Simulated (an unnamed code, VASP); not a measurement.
# AlRu: VASP beside the unnamed code, part 2 of 2

Aim: how closely do two programs agree when they are given the same cell, functional and k mesh? Of the first pair: The structure shown is the end of the unnamed-code relaxation below.

VASP 6.6.1 and the unnamed code.

So far. Step 6 (VASP: single point, LDA, pair 2): The run ends at a pressure of -8.17 GPa.

## Step 8: unnamed code: zone-centre phonons, LDA

Level of this step: the unnamed code beside VASP: Kohn-Sham DFT, plane waves, LDA (unnamed code).

Second derivatives magnify differences that forces hide, and they need a tight electronic threshold. The cell compared in this pair holds 25.77 Å³, against 26.93 Å³ for the pair before.

The cell is taken from a series of runs on this material, whose earlier steps may have relaxed, scaled, displaced or heated it; both programs get it as it stands.

input.yaml reads:

```yaml
crystal:
  lattice:
    - [2.9536383619, 0.0, 0.0]
    - [0.0, 2.9536383619, 0.0]
    - [0.0, 0.0, 2.9536383619]
  atoms:
    - { symbol: Al, position: [0.0, 0.0, 0.0] }
    - { symbol: Ru, position: [0.5, 0.5, 0.5] }
kpoints:
  mp_grid: { grid: [16, 16, 16] }
hamiltonian:
  xc: lda
  pseudopotentials: { kind: paw, paw: { folder: soft_1 }, xc_functional: pbe }
scf:
  occupations: { method: methfessel_paxton, width: 0.2 }
output:
  eigenvalues: true
phonons:
  method: dfpt
```

Run with:

```sh
$ dft run input.yaml --threads 4 --pin off --max-ram 10240MiB --backend cpu --events-out ev --progress --plain --runs-dir out
```

Numbers of over 12 decimals in the logs are rounded to 6 here.

Log:

```text
[...]
Crystal: 2 atoms, lattice volume = 25.767 Å³
Basis set: ecut = 420 eV, 485 PW (Γ), exchange–correlation on 40×40×40 points (8 copies of the dense FFT grid, shifted against one another)
Bands: 14, of which v1, the nominal top of the filled ones, is band 10 counted from 1 (9 counted from 0)
Symmetry: 48 space group operations
k-points: 405 of 4096 (irreducible under 8 space group operations, time reversal used)
[...]
k mesh reduced under 8 symmetry operations, with k and −k counted as one. Each operation leaves every solved perturbation unchanged. A smaller set is not used because it would not reduce the number of displacements times k-points to solve
  ASR residual: 7.598e-5 → 0.000e0 eV/Å²; symmetrization residual: 2.121e-6 eV/Å²
  ASR residual per site (eV/Å²): 8.81e-6 7.60e-5
  Γ frequencies (cm⁻¹): 0.00 0.00 0.00 325.35 325.35 325.35
  non-analytic LO–TO correction: not included (Born effective charges unavailable; polar crystals: no LO–TO splitting at Γ)
[key lines of the parts left out:]
SCF converged after 8 iterations
Free energy (F): -6272.498311 eV
Fermi energy:    16.489459 eV
```

Elapsed: 6.9 s, on 4 threads of Arm Neoverse V2, shared host; peak memory 0.65 GiB.

## Step 9: VASP: zone-centre phonons, LDA

The same cell, functional (in two slightly different forms), mesh and smearing now go to VASP, with its own data sets.

INCAR reads:

```
SYSTEM = AlRu
PREC = Accurate
ENCUT = 500
EDIFF = 1E-08
NELM = 120
ISMEAR = 1
SIGMA = 0.2
LREAL = .FALSE.
ALGO = Normal
GGA = CA
NBANDS = 14
LASPH = .TRUE.
LORBIT = 11
LWAVE = .FALSE.
LCHARG = .FALSE.
ISIF = 2
IBRION = 8
GGA_COMPAT = .FALSE.
KPAR = 2
```

POSCAR reads:

```
AlRu
1.0
    2.9536383619      0.0000000000      0.0000000000
    0.0000000000      2.9536383619      0.0000000000
    0.0000000000      0.0000000000      2.9536383619
Al Ru
1 1
Direct
    0.0000000000      0.0000000000      0.0000000000
    0.5000000000      0.5000000000      0.5000000000
```

KPOINTS reads:

```
Automatic mesh
0
Gamma
16 16 16
0 0 0
```

PAW data sets: Al and Ru_pv (LDA family, release 64).

Run with:

```sh
$ mpirun -np 2 vasp_std
```

Log:

```text
[... set-up lines as in an earlier step ...]
 entering main loop
       N       E                     dE             d eps       ncg     rms          rms(c)
DAV:   1     0.111868125725E+03    0.11187E+03   -0.92140E+03  4724   0.110E+03
DAV:   2    -0.149998178081E+02   -0.12687E+03   -0.12142E+03  5100   0.317E+02
DAV:   3    -0.168662780806E+02   -0.18665E+01   -0.18565E+01  5652   0.407E+01
DAV:   4    -0.168808980498E+02   -0.14620E-01   -0.14616E-01  5924   0.363E+00
[...]
DAV:  11    -0.161805761403E+02    0.10030E-05   -0.39507E-06  5978   0.245E-02    0.632E-03
DAV:  12    -0.161805760695E+02    0.70854E-07   -0.82412E-08  5682   0.305E-03    0.330E-04
DAV:  13    -0.161805760678E+02    0.16896E-08   -0.17404E-09  4334   0.384E-04
   1 F= -.16180576E+02 E0= -.16180125E+02  d E =-.135417E-02
 Linear response reoptimize wavefunctions to high precision
DAV:   1    -0.161805760678E+02   -0.19099E-10   -0.24190E-10  4448   0.140E-04
 Linear response DOF=           2
 Linear response progress:
  Degree of freedom:   1/  2
[...]
RMM:   8    -0.617945739785E-02   -0.11679E-06   -0.22476E-09 19110   0.312E-04    0.798E-05
RMM:   9    -0.617954710401E-02   -0.89706E-07   -0.54485E-10 20430   0.863E-05    0.193E-05
RMM:  10    -0.617955003867E-02   -0.29347E-08   -0.43128E-10 19893   0.349E-05    0.301E-06
 first order change of Fermi-energy  -0.20920E-03
 force on displaced ion       1 direction 1 :  -8.432   0.000   0.000
 Linear response progress:
  Degree of freedom:   2/  2
       N       E                     dE             d eps       ncg     rms          rms(c)
RMM:   1    -0.531542383754E+00   -0.53154E+00    0.41681E+00 11949   0.642E+01
RMM:   2    -0.640931332133E+00   -0.10939E+00   -0.11954E-01 16836   0.307E+00    0.158E-01
RMM:   3    -0.641138359172E+00   -0.20703E-03   -0.21352E-03 19445   0.362E-01    0.890E-02
RMM:   4    -0.640688887717E+00    0.44947E-03   -0.21967E-04 19502   0.137E-01    0.206E-02
[...]
RMM:  12    -0.640569552482E+00    0.63455E-07   -0.43942E-08 24182   0.104E-04    0.162E-06
RMM:  13    -0.640569519651E+00    0.32831E-07   -0.28765E-08 24282   0.827E-05    0.977E-07
RMM:  14    -0.640569520999E+00   -0.13472E-08   -0.21283E-08 24439   0.703E-05    0.678E-07
 first order change of Fermi-energy   0.21408E-02
 force on displaced ion       2 direction 1 :  -8.424   0.000  -0.000
 Linear response finished
```

OUTCAR, selected parts (step 9):

```text
  Total        0.1008814      0.1008814      0.1008814      0.0000000     -0.0000000      0.0000000
  in kB        6.2726302      6.2726302      6.2726302      0.0000000     -0.0000000      0.0000000
  external PRESSURE =       6.2726302 kB  Pullay stress =       0.0000000 kB

 POSITION                                       TOTAL-FORCE (eV/Angst)
 -----------------------------------------------------------------------------------
      0.00000      0.00000      0.00000         0.000000      0.000000      0.000000
      1.47682      1.47682      1.47682         0.000000      0.000000      0.000000
 -----------------------------------------------------------------------------------
    total drift:                                0.000000     -0.000000     -0.000000

[... 2 further parts left out ...]
```

Energies printed during the response cycles are not total energies of the cell.

## Step 10: Differences

What differs besides the data sets and the points named for the pairs above, as far as they apply: the data sets hold 19 valence electrons in the unnamed code (on its PAW soft_1 files) and 17 in VASP. Total energies have different zeros and are not compared.

Compared:

| quantity | unnamed code | VASP | difference |
| --- | --- | --- | --- |
| optical mode 1 to 3 (cm⁻¹) | 325.4 | 328.1 | -0.84 % |

Modes are paired by rising frequency, not by their patterns, so a pair may set unlike modes beside each other; they are those without the splitting of longitudinal modes.

## Step 11: Outcome

| Quantity | Value |
| --- | --- |
| difference in pressure (single point, LDA, pair 1) | -0.54 GPa |
| difference in pressure (single point, LDA, pair 2) | -0.51 GPa |
| r.m.s. difference of the optical zone-centre modes, each program's sorted by frequency (zone-centre phonons, LDA) | 2.7 cm⁻¹ |
| difference in optical mode 1 to 3 (zone-centre phonons, LDA) | -0.8 % |

What this shows: The difference in pressure is -0.54 GPa (single point, LDA, pair 1), within the 1 GPa picked in this series as the mark of a large difference. The data sets hold unlike numbers of valence electrons (19 in the unnamed code and 17 in VASP), so part of the differences may come from the potentials. Among the rows given in per cent, the largest difference of the zone-centre phonons, LDA pair is in optical mode 1 to 3, -0.8 %. 2 further pairs of this series are not shown here. How closely two codes agree says nothing of how well the functional describes the real material.

[Lines on the potential files, build, host, timing and source positions are cut from VASP's logs without a mark.]

[Logs are printed without paths, hosts, clocks, repeated set-up lines and the standing remarks that a program may print on its own settings, such as how far it seeks lower states.]

[Hosts, paths, dates, database ids (printed as entryN), source tags and the programs' standing remarks are cut or masked in the printed files.]

[VASP runs that did not converge can be left out without a line of their own.]
